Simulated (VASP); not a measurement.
# A slab model of a few sheets of PtSe2, part 2 of 2

Wanted: how a few sheets of PtSe2 relaxes, and what it costs to take an electron out.

VASP 6.6.1; PBE with D3(BJ); plane waves and PAW (Se, Pt).

So far. Step 2 (Surface relaxation): The run ended after 5 ionic steps, 0.054 eV below its first step, once the forces on the free atoms met EDIFFG = -0.03. Step 3 (Potential and states of the slab): The vacuum level lies 4.83 eV above the highest filled level at the upper face; both faces agree, as the slab has next to no dipole.

## Step 4: Tunnelling image, filled states within 1 eV (continued)

Partial charge density in the ca plane at fractional y = 0.000, with atoms of Pt within 0.2 Å of it. It is the smooth field of the valence electrons, not physical close to the nuclei.

Ten even steps from '0' (0.000 Å⁻³) to '9' (0.057 Å⁻³), each cell a mean:
```
00000000000000000000004775310000000146862000
00000000000000000000001343210000000124431000
00000000000000000001111112110000001122111111
00000000000000000012221001111100011111001221
00000000000000000012331000111100011110012332
00000000000000000012321000111100011110012222
00000000000000000011211011111000001111001211
00000000000000000000001232210000000123211000
00000000000000000000002564210000000135641000
00000000000000000000015996310000000146983000
```
Columns run along c (16.0 Å, from fractional 0.01 to 0.71 of the cell), rows up along a (3.7 Å). Atoms in or near the plane, at fractional coordinates: Pt at (0.61, 0.00), Pt at (0.39, 0.00).

Shared out to the nearest atoms, the partial charge density (by size) has 78 % on Se; its largest share on one atom is 21 % (Se1), and it takes 5 of the 6 atoms to pass 80 %.

Between its 5th and 95th percentile the partial density varies by a factor of 3.6, which sets the contrast of the image.

## Step 5: Tunnelling image, empty states within 1 eV

INCAR

```
SYSTEM = PtSe2
PREC = Normal
ENCUT = 300
EDIFF = 1E-05
NELM = 120
ISMEAR = 0
SIGMA = 0.05
LREAL = .FALSE.
ALGO = Fast
GGA = PE
IVDW = 12
NBANDS = 38
LASPH = .TRUE.
LWAVE = .FALSE.
LCHARG = .FALSE.
ISTART = 1
LPARD = .TRUE.
NBMOD = -2
EINT = 0.417 1.437
LSEPB = .FALSE.
LSEPK = .FALSE.
```

POSCAR

```
PtSe2
1.0
    3.7240000000      0.0000000000      0.0000000000
   -1.8620000000      3.2250786040      0.0000000000
    0.0000000000      0.0000000000     22.5930000000
Se Pt
4 2
Direct
    0.3333333330      0.6666666670      0.6702011860
    0.6666666670      0.3333333330      0.5540541509
    0.3333333330      0.6666666670      0.4459458491
    0.6666666670      0.3333333330      0.3297988140
    0.0000000000      0.0000000000      0.6114569821
    0.0000000000      0.0000000000      0.3885430179
```

KPOINTS

```
Automatic mesh
0
Gamma
9 9 1
0 0 0
```

PAW data sets: Se and Pt (PBE family, release 64).

The WAVECAR or CHGCAR of an earlier step is read.

The run is started by

```
$ mpirun -np 2 vasp_std
```

Elapsed: 1.6 s, on 2 MPI ranks of Intel Xeon 6975P-C (Granite Rapids), shared host.

Local density of states in the window along a and b. Constant height, 2.5 Å above the top atom.

Ten even steps from '_' (4.25 × 1e-4 e/Å³) to '@' (9.61 × 1e-4 e/Å³), each cell a mean:
```
________....::::----======++++++++++++====----::::....__________
______....::::--====++++************++++====----::....__________
__....::::----==++++****##########****++++==----::....__________
....::::--====++**####%%%%%%%%%%####****++==----::......________
..::----==++****##%%%%@@@@@@@@%%%%##****++==--::::......____....
::----==++**####%%@@@@@@@@@@@@%%%%##**++++==--::::..............
----==++**####%%@@@@@@@@@@@@@@%%####**++==----::..............::
--==++****##%%@@@@@@@@@@@@@@%%%%##**++====--::::............::--
====++**##%%%%@@@@@@@@@@@@%%%%##**++++==--::::............::::--
==++++**##%%%%%%@@@@@@%%%%####**++====--::::..............::----
==++++**####%%%%%%%%%%####****++====--::::..............::::----
==++++****##########******++====----::::......__........::::----
====++++++**********++++====----::::::......______......::::----
--======++++++++========----::::::......__________......::::::--
--------========--------::::::........____________......::::::--
::::::--------::::::::::::..........____________..........::::::
::::::::::::::::................................................
................................................................
________________....................::::....................____
________________..........::::::::::::::::::::..........________
______________......::::::----------------::::::::......________
____________....::::::------============------::::....__________
```
Columns: along a (fractional) from 0 to 0.969; rows upwards: along b (fractional) from 0 to 0.969.

Partial charge density in the ca plane at fractional y = 0.000, with atoms of Pt within 0.2 Å of it. It is the smooth field of the valence electrons, not physical close to the nuclei.

Ten even steps from '0' (0.00 Å⁻³) to '9' (0.34 Å⁻³), each cell a mean:
```
00000000000000000000002786200000000037861000
00000000000000000000001333100000000024331000
00000000000000000000000000000000000000000000
00000000000000000000000000000000000000000000
00000000000000000000100000001000011000000110
00000000000000000000000000001000000000000000
00000000000000000000000000000000000000000000
00000000000000000000000112000000000012110000
00000000000000000000002665200000000036651000
00000000000000000000002796100000000027951000
```
Columns run along c (16.0 Å, from fractional 0.01 to 0.71 of the cell), rows up along a (3.7 Å). Atoms in or near the plane, at fractional coordinates: Pt at (0.61, 0.00), Pt at (0.39, 0.00).

Shared out to the nearest atoms, the partial charge density (by size) has 62 % on Se; its largest share on one atom is 19 % (Pt5), and it takes 5 of the 6 atoms to pass 80 %.

Between its 5th and 95th percentile the partial density varies by a factor of 2.0, which sets the contrast of the image.

## Step 6: Derived quantities

This step: slab, PBE + D3(BJ); plane waves and PAW (VASP 6.6.1).

No new run; the numbers come from the runs before.

Numbers from this step:

```yaml
ionisation_potential_at_the_upper_face: 4.827 eV
```

## Step 7: Outcome

- ionisation potential of the clean slab: 4.83 eV

What this shows: The ionisation potential is 4.83 eV at both faces. The atom that ends on top (Se) moved outwards by 0.05 Å, counted from the mean of all atoms. Semilocal band edges put the ionisation potential too low and the gap too small. Spin-orbit coupling is left out, which matters for the heavy elements here. The cell in the plane was kept as given and was not relaxed here. The slab has a gap, so the level below the vacuum is counted from the highest filled level.

[Lines on the potential files, build, host, timing and source positions are cut from VASP's logs without a mark.]

[Logs are printed without paths, hosts, clocks, repeated set-up lines and the standing remarks that a program may print on its own settings, such as how far it seeks lower states.]

[Hosts, paths, dates, database ids (printed as entryN), source tags and the programs' standing remarks are cut or masked in the printed files.]

[Runs that stopped without an error message from VASP are left out.]

[In band tables of VASP the shares of atoms and orbitals are scaled to a sum of 1 inside the atoms' spheres.]
